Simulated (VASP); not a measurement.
## BaAs2Ru2: input slips in a relaxation and what they do

Aim: see how common mistakes in a VASP relaxation show up, on BaAs2Ru2. The starting structure is a computed structure from the Materials Project. The first relaxation on each setting starts from this cell expanded by 3 % in volume.

Main program and level: VASP 6.6.1; Kohn-Sham DFT with plane waves and PAW; PBEsol.

### Step 1. The starting structure

Symmetry: I4/mmm, No. 139, tetragonal system. Conventional cell: a = 4.171 Å, b = 4.171 Å, c = 12.425 Å, α = 90.00°, β = 90.00°, γ = 90.00°. Nearest to Ba lie 8 As at 3.50 Å and 8 Ru at 3.74 Å. Ru has 4 As at 2.42 Å and 4 Ru at 2.95 Å and 4 Ba at 3.74 Å nearest. Nearest to As lie 4 Ru at 2.42 Å and 4 Ba at 3.50 Å. Farther neighbours are not listed.

Coordinates:

```cif
data_structure
_symmetry_space_group_name_H-M 'I4/mmm'
_symmetry_Int_Tables_number 139
_cell_length_a 4.1712
_cell_length_b 4.1712
_cell_length_c 12.4249
_cell_angle_alpha 90.000
_cell_angle_beta 90.000
_cell_angle_gamma 90.000
_cell_volume 216.18
loop_
_atom_site_label
_atom_site_type_symbol
_atom_site_symmetry_multiplicity
_atom_site_Wyckoff_symbol
_atom_site_fract_x
_atom_site_fract_y
_atom_site_fract_z
_atom_site_occupancy
Ba1 Ba 2 a 0.00000 0.00000 0.00000 1
Ru1 Ru 4 d 0.50000 0.00000 0.25000 1
As1 As 4 e 0.00000 0.00000 0.34863 1
```

### Step 2. Reference relaxation

This run starts from the cell of an earlier relaxation, which isn't shown; the restart sets up the plane waves anew.

INCAR

```
SYSTEM = BaAs2Ru2
PREC = Accurate
ENCUT = 450
EDIFF = 1E-06
NELM = 100
ISMEAR = 1
SIGMA = 0.15
LREAL = .FALSE.
ALGO = Normal
GGA = PS
NBANDS = 30
LASPH = .TRUE.
LORBIT = 11
LWAVE = .FALSE.
LCHARG = .FALSE.
KPAR = 8
IBRION = 2
NSW = 50
ISIF = 3
EDIFFG = -0.006
```

POSCAR

```
BaAs2Ru2
1.0
   -2.0743335593      2.0743335593      6.0631992995
    2.0743335593     -2.0743335593      6.0631992995
    2.0743335593      2.0743335593     -6.0631992995
Ba Ru As
1 2 2
Direct
    0.0000000000      0.0000000000      0.0000000000
    0.2500000000      0.7500000000      0.5000000000
    0.7500000000      0.2500000000      0.5000000000
    0.3513574040      0.3513574040      0.0000000000
    0.6486425960      0.6486425960      0.0000000000
```

KPOINTS

```
Automatic mesh
0
Gamma
10 10 10
0 0 0
```

The projector-augmented-wave data sets are Ba_sv, Ru_pv and As (PBE family, release 64).

Command:

```
> mpirun -np 8 vasp_std
```

Output:

```text
[banner, memory and clock lines left out]
running    8 mpi-ranks, on    1 nodes
 distrk:  each k-point on    1 cores,    8 groups
 distr:  one band on    1 cores,    1 groups

 POSCAR found type information on POSCAR BaRuAs
 POSCAR found :  3 types and       5 ions
|                                                                             |
|           W    W    AA    RRRRR   N    N  II  N    N   GGGG   !!!           |
|           W    W   A  A   R    R  NN   N  II  NN   N  G    G  !!!           |
|           W    W  A    A  R    R  N N  N  II  N N  N  G       !!!           |
|           W WW W  AAAAAA  RRRRR   N  N N  II  N  N N  G  GGG   !            |
|           WW  WW  A    A  R   R   N   NN  II  N   NN  G    G                |
|           W    W  A    A  R    R  N    N  II  N    N   GGGG   !!!           |
|                                                                             |
|     For optimal performance we recommend to set                             |
|       NCORE = 2 up to number-of-cores-per-socket                            |
|     NCORE specifies how many cores store one orbital (NPAR=cpu/NCORE).      |
|     This setting can greatly improve the performance of VASP for DFT.       |
|     The default, NCORE=1 might be grossly inefficient on modern             |
|     multi-core architectures or massively parallel machines. Do your        |
|     Unfortunately you need to use the default for GW and RPA                |
|     calculations (for HF NCORE is supported but not extensively tested      |
|     yet).                                                                   |
|                                                                             |

|                                                                             |
|               ----> ADVICE to this user running VASP <----                  |
|                                                                             |
|     You enforced a specific xc type in the INCAR file but a different       |
|     [... a line on the potential file left out ...]
|     I HOPE YOU KNOW WHAT YOU ARE DOING!                                     |
|                                                                             |

 LDA part: xc-table for (Slater+PW92), standard interpolation
 POSCAR, INCAR and KPOINTS ok, starting setup
 FFT: planning ... GRIDC
 FFT: planning ... GRID_SOFT
 FFT: planning ... GRID
 WAVECAR not read
 entering main loop
       N       E                     dE             d eps       ncg     rms          rms(c)
DAV:   1     0.381976131545E+03    0.38198E+03   -0.24225E+04  6752   0.137E+03
DAV:   2    -0.171539333168E+02   -0.39913E+03   -0.38202E+03  7112   0.369E+02
DAV:   3    -0.368233861064E+02   -0.19669E+02   -0.19056E+02  8132   0.745E+01
DAV:   4    -0.372619532397E+02   -0.43857E+00   -0.43699E+00  7866   0.964E+00
DAV:   5    -0.372747781687E+02   -0.12825E-01   -0.12822E-01  8296   0.145E+00    0.190E+01
DAV:   6    -0.365347556600E+02    0.74002E+00   -0.78424E+00  7010   0.185E+01    0.553E+00
DAV:   7    -0.361755562913E+02    0.35920E+00   -0.22485E+00  6930   0.105E+01    0.548E+00
DAV:   8    -0.360815894129E+02    0.93967E-01   -0.32248E-01  7136   0.384E+00    0.940E-01
DAV:   9    -0.360790681418E+02    0.25213E-02   -0.34712E-02  7718   0.993E-01    0.219E-01
DAV:  10    -0.360786742443E+02    0.39390E-03   -0.37075E-03  7210   0.417E-01    0.547E-02
DAV:  11    -0.360786942523E+02   -0.20008E-04   -0.19302E-04  7384   0.797E-02    0.293E-02
DAV:  12    -0.360787017540E+02   -0.75017E-05   -0.34952E-05  7324   0.321E-02    0.163E-02
DAV:  13    -0.360786995032E+02    0.22508E-05   -0.84894E-06  6380   0.202E-02    0.265E-03
DAV:  14    -0.360786993376E+02    0.16562E-06   -0.13191E-06  4712   0.567E-03
   1 F= -.36078699E+02 E0= -.36079282E+02  d E =-.360787E+02
 curvature:   0.00 expect dE= 0.000E+00 dE for cont linesearch  0.000E+00
 trial: gam= 0.00000 g(F)=  0.317E-05 g(S)=  0.654E-05 ort = 0.000E+00 (trialstep = 0.100E+01)
 search vector abs. value=  0.972E-05
 reached required accuracy - stopping structural energy minimisation
```

Run time: 43 s. Hardware: 8 MPI ranks of AMD EPYC 9R45, shared host; peak memory 3.9 GiB; 5.6 min of CPU time.

Lines that name or quote the potential files are left out of all logs, and their timing lines are given in words.

Parts of OUTCAR (step 2):

```text
ion  position               nearest neighbor table
   1  0.000  0.000  0.000-   5 3.44   5 3.44   5 3.44   4 3.44   5 3.44   4 3.44   4 3.44   4 3.44
                             2 3.67   3 3.67   3 3.67   2 3.67   3 3.67   2 3.67   2 3.67   3 3.67
   2  0.250  0.750  0.500-   5 2.41   4 2.41   4 2.41   5 2.41   3 2.93   3 2.93   3 2.93   3 2.93
                             1 3.67   1 3.67   1 3.67   1 3.67
   3  0.750  0.250  0.500-   5 2.41   4 2.41   4 2.41   5 2.41   2 2.93   2 2.93   2 2.93   2 2.93
                             1 3.67   1 3.67   1 3.67   1 3.67
   4  0.351  0.351  0.000-   2 2.41   3 2.41   2 2.41   3 2.41   1 3.44   1 3.44   1 3.44   1 3.44

  LATTYP: Found a body centered tetragonal cell.
 ALAT       =     4.1486671186
 C/A-ratio  =     2.9229625449

 Subroutine GETGRP returns: Found 16 space group operations
 (whereof 16 operations were pure point group operations)

The static configuration has the point symmetry D_4h.

 Found    102 irreducible k-points:

   k-points           NKPTS =    102   k-points in BZ     NKDIM =    102   number of bands    NBANDS=     30

   dimension x,y,z NGX =    48 NGY =   48 NGZ =   48
   dimension x,y,z NGXF=    96 NGYF=   96 NGZF=   96

   ENCUT  =  450.0 eV  33.07 Ry    5.75 a.u.  11.65 11.65 11.65*2*pi/ulx,y,z

   NELECT =      48.0000    total number of electrons

 k-points in reciprocal lattice and weights: Automatic mesh
   0.00000000  0.00000000  0.00000000       0.001
   0.10000000  0.00000000  0.00000000       0.008
   0.20000000  0.00000000  0.00000000       0.008
   0.30000000  0.00000000  0.00000000       0.008
   0.40000000  0.00000000 -0.00000000       0.008
   0.50000000 -0.00000000  0.00000000       0.004
   0.10000000  0.10000000  0.00000000       0.008
   0.20000000  0.10000000  0.00000000       0.016
   0.30000000  0.10000000 -0.00000000       0.016
[...]
-0.40000000 -0.40000000  0.40000000       0.002
   0.50000000  0.50000000  0.50000000       0.001

 average (electrostatic) potential at core
       1 -33.2433       2 -72.4705       3 -72.4705       4 -47.8134       5 -47.8134

 E-fermi :   6.6359

 k-point     1 :       0.0000    0.0000    0.0000
  band No.  band energies     occupation
    ...
     20       5.4920      2.00000
     21       5.6087      2.00000
     22       6.4410      2.06939
     23       6.5046      2.01364
     24       6.5046      2.01364
     25       6.9723     -0.00675
     26       7.8525     -0.00000
     27       9.0407     -0.00000
     28       9.8263      0.00000
     29       9.8263      0.00000
    ...

 k-point     2 :       0.1000    0.0000    0.0000
  band No.  band energies     occupation
    ...
     20       5.4285      2.00000
     21       5.6469      2.00000
     22       6.3141      2.00972
     23       6.3966      2.04661
     24       6.3992      2.04817
     25       7.0480     -0.00071
     26       7.8803     -0.00000
     27       9.0280     -0.00000
     28       9.4768     -0.00000
     29       9.9035      0.00000
    ...

 k-point     3 :       0.2000    0.0000    0.0000
  band No.  band energies     occupation
    ...
     20       5.2828      2.00000
     21       5.7150      2.00000
     22       5.9638      2.00000
     23       6.0914      2.00000
     24       6.1376      2.00003
     25       7.1052     -0.00009
     26       7.9912     -0.00000
     27       8.9480     -0.00000
     28       9.2048     -0.00000
     29      10.0890      0.00000
    ...

  Total        0.0080987      0.0080987     -0.0233865      0.0000000      0.0000000      0.0000000
  in kB        0.1243385      0.1243385     -0.3590509      0.0000000      0.0000000      0.0000000
  external PRESSURE =      -0.0367913 kB  Pullay stress =       0.0000000 kB

  energy-cutoff  :      450.00
  volume of cell :      104.36
      direct lattice vectors                 reciprocal lattice vectors
    -2.074333559  2.074333559  6.063199299     0.000000000  0.241041272  0.082464715
     2.074333559 -2.074333559  6.063199299     0.241041272  0.000000000  0.082464715
     2.074333559  2.074333559 -6.063199299     0.241041272  0.241041272  0.000000000

 POSITION                                       TOTAL-FORCE (eV/Angst)
 -----------------------------------------------------------------------------------
      0.00000      0.00000      0.00000         0.000000      0.000000      0.000000
      2.07433     -0.00000      3.03160         0.000000      0.000000      0.000000
     -0.00000      2.07433      3.03160         0.000000      0.000000      0.000000
      0.00000      0.00000      4.26070        -0.000000     -0.000000      0.005735
      0.00000      0.00000      7.86570         0.000000      0.000000     -0.005735
 -----------------------------------------------------------------------------------
    total drift:                                0.000000     -0.000000      0.000000

  FREE ENERGIE OF THE ION-ELECTRON SYSTEM (eV)
  ---------------------------------------------------
  free  energy   TOTEN  =       -36.0786993376 eV

  energy  without entropy=      -36.0804461250  energy(sigma->0) =      -36.07928160

 reached required accuracy - stopping structural energy minimisation

 total charge
# of ion       s       p       d       tot
------------------------------------------
    1        2.004   5.581   0.352   7.937
    2        0.318   6.242   6.205  12.764
    3        0.318   6.242   6.205  12.764
    4        1.210   1.557   0.103   2.870
    5        1.210   1.557   0.103   2.870
--------------------------------------------------
tot          5.059  21.179  12.968  39.206

[... 3 further parts left out ...]
```

The PAW data sets were made with PBE, which is usual practice but a small mismatch for other functionals. The run keeps the 16 symmetry operations of its start, so it cannot find a distortion of lower symmetry.

The reference relaxation ends at 20.871 Å³ an atom.

### Step 3. Relaxation with an ionic step far too long

A slip made on purpose: an ionic step far too long. Against step 2 the input has IBRION = 1 and POTIM = 2 (also changed: NELM and NSW).

Changes to INCAR since step 2:

```diff
@@ -4,3 +4,3 @@
 EDIFF = 1E-06
-NELM = 100
+NELM = 60
 ISMEAR = 1
@@ -16,5 +16,6 @@
 KPAR = 8
-IBRION = 2
-NSW = 50
+IBRION = 1
+NSW = 30
 ISIF = 3
 EDIFFG = -0.006
+POTIM = 2
```

POSCAR

```
BaAs2Ru2
1.0
   -2.1062557372      2.1062557372      6.2739732933
    2.1062557372     -2.1062557372      6.2739732933
    2.1062557372      2.1062557372     -6.2739732933
Ba Ru As
1 2 2
Direct
    0.0000000000      0.0000000000      0.0000000000
    0.2500000000      0.7500000000      0.5000000000
    0.7500000000      0.2500000000      0.5000000000
    0.3486327400      0.3486327400      0.0000000000
    0.6513672600      0.6513672600      0.0000000000
```

KPOINTS is that of step 2.

Command:

```
> mpirun -np 8 vasp_std
```

Output:

```text
[banner, memory and clock lines left out]
running    8 mpi-ranks, on    1 nodes
[...]
[... a notice as in an earlier step ...]

 [... a notice as in an earlier step ...]

 LDA part: xc-table for (Slater+PW92), standard interpolation
 POSCAR, INCAR and KPOINTS ok, starting setup
[...]
entering main loop
       N       E                     dE             d eps       ncg     rms          rms(c)
DAV:   1     0.373808255866E+03    0.37381E+03   -0.24047E+04  6848   0.135E+03
DAV:   2    -0.171734387229E+02   -0.39098E+03   -0.37415E+03  7236   0.362E+02
DAV:   3    -0.366848721830E+02   -0.19511E+02   -0.18883E+02  8188   0.728E+01
DAV:   4    -0.371247664508E+02   -0.43989E+00   -0.43823E+00  7880   0.942E+00
[...]
DAV:  12    -0.359667860717E+02   -0.96489E-05   -0.39346E-05  7332   0.321E-02    0.179E-02
DAV:  13    -0.359667834028E+02    0.26689E-05   -0.10189E-05  6430   0.215E-02    0.306E-03
DAV:  14    -0.359667833396E+02    0.63234E-07   -0.11995E-06  4698   0.543E-03
   1 F= -.35966783E+02 E0= -.35967161E+02  d E =-.359668E+02
[... from here on, the cycles between the ionic steps are left out ...]
   2 F= -.22609086E+02 E0= -.22609425E+02  d E =0.133577E+02
   3 F= -.35546840E+02 E0= -.35547046E+02  d E =-.129378E+02
   4 F= -.35512919E+02 E0= -.35513368E+02  d E =0.339203E-01
   5 F= -.35866712E+02 E0= -.35867496E+02  d E =-.353792E+00
   6 F= -.35654874E+02 E0= -.35655516E+02  d E =0.211838E+00
   7 F= -.36060602E+02 E0= -.36061110E+02  d E =-.405729E+00
   8 F= -.36004038E+02 E0= -.36004331E+02  d E =0.565646E-01
   9 F= -.35836375E+02 E0= -.35836769E+02  d E =0.167662E+00
[...]
hard stop encountered!  aborting job ...
[...]
|     The electronic self-consistency was not achieved in the given           |
[...]
soft stop encountered!  aborting job ...
  10 F= -.35980496E+02 E0= -.35981127E+02  d E =0.189436E-02
 deleting file STOPCAR
```

It took 6.7 min on 8 MPI ranks; peak memory 4.5 GiB.

Logs of long relaxations may skip ionic steps without a mark.

The run was stopped at its time limit, after 10 ionic steps.

### Step 4. Relaxation with a functional's name that the tag doesn't take

A slip made on purpose: a functional's name that the tag doesn't take. Against step 2 the input has GGA = PBESOL (also changed: NELM).

Changes to INCAR since step 3:

```diff
@@ -9,3 +9,3 @@
 ALGO = Normal
-GGA = PS
+GGA = PBESOL
 NBANDS = 30
@@ -16,6 +16,5 @@
 KPAR = 8
-IBRION = 1
-NSW = 30
+IBRION = 2
+NSW = 50
 ISIF = 3
 EDIFFG = -0.006
-POTIM = 2
```

POSCAR is that of step 3.

KPOINTS is that of step 3.

Command:

```
> mpirun -np 8 vasp_std
```

Output:

```text
[banner, memory and clock lines left out]
running    8 mpi-ranks, on    1 nodes
[...]
|                                                                             |
|           W    W    AA    RRRRR   N    N  II  N    N   GGGG   !!!           |
|           W    W   A  A   R    R  NN   N  II  NN   N  G    G  !!!           |
|           W    W  A    A  R    R  N N  N  II  N N  N  G       !!!           |
|           W WW W  AAAAAA  RRRRR   N  N N  II  N  N N  G  GGG   !            |
|           WW  WW  A    A  R   R   N   NN  II  N   NN  G    G                |
|           W    W  A    A  R    R  N    N  II  N    N   GGGG   !!!           |
|                                                                             |
|     For optimal performance we recommend to set                             |
|       NCORE = 2 up to number-of-cores-per-socket                            |
|     NCORE specifies how many cores store one orbital (NPAR=cpu/NCORE).      |
|     This setting can greatly improve the performance of VASP for DFT.       |
[...]
|     calculations (for HF NCORE is supported but not extensively tested      |
|     yet).                                                                   |
|                                                                             |

|                                                                             |
|     EEEEEEE  RRRRRR   RRRRRR   OOOOOOO  RRRRRR      ###     ###     ###     |
|     E        R     R  R     R  O     O  R     R     ###     ###     ###     |
|     E        R     R  R     R  O     O  R     R     ###     ###     ###     |
|     EEEEE    RRRRRR   RRRRRR   O     O  RRRRRR       #       #       #      |
|     E        R   R    R   R    O     O  R   R                               |
|     E        R    R   R    R   O     O  R    R      ###     ###     ###     |
|     EEEEEEE  R     R  R     R  OOOOOOO  R     R     ###     ###     ###     |
|                                                                             |
|     Error: One of the selected functionals does not exist.                  |
|                                                                             |
|       ---->  I REFUSE TO CONTINUE WITH THIS SICK JOB ... BYE!!! <----       |
|                                                                             |

1
1
1
1
1
1
1
1
```

Elapsed: 5.6 s, on 8 MPI ranks.

VASP stopped with this message: “Error: One of the selected functionals does not exist”.

[end of part 1 of 2]

[Lines on the potential files, build, host, timing and source positions are cut from VASP's logs without a mark.]

[Logs are printed without paths, hosts, clocks, repeated set-up lines and the standing remarks that a program may print on its own settings, such as how far it seeks lower states.]

[Hosts, paths, dates, database ids (printed as entryN), source tags and the programs' standing remarks are cut or masked in the printed files.]
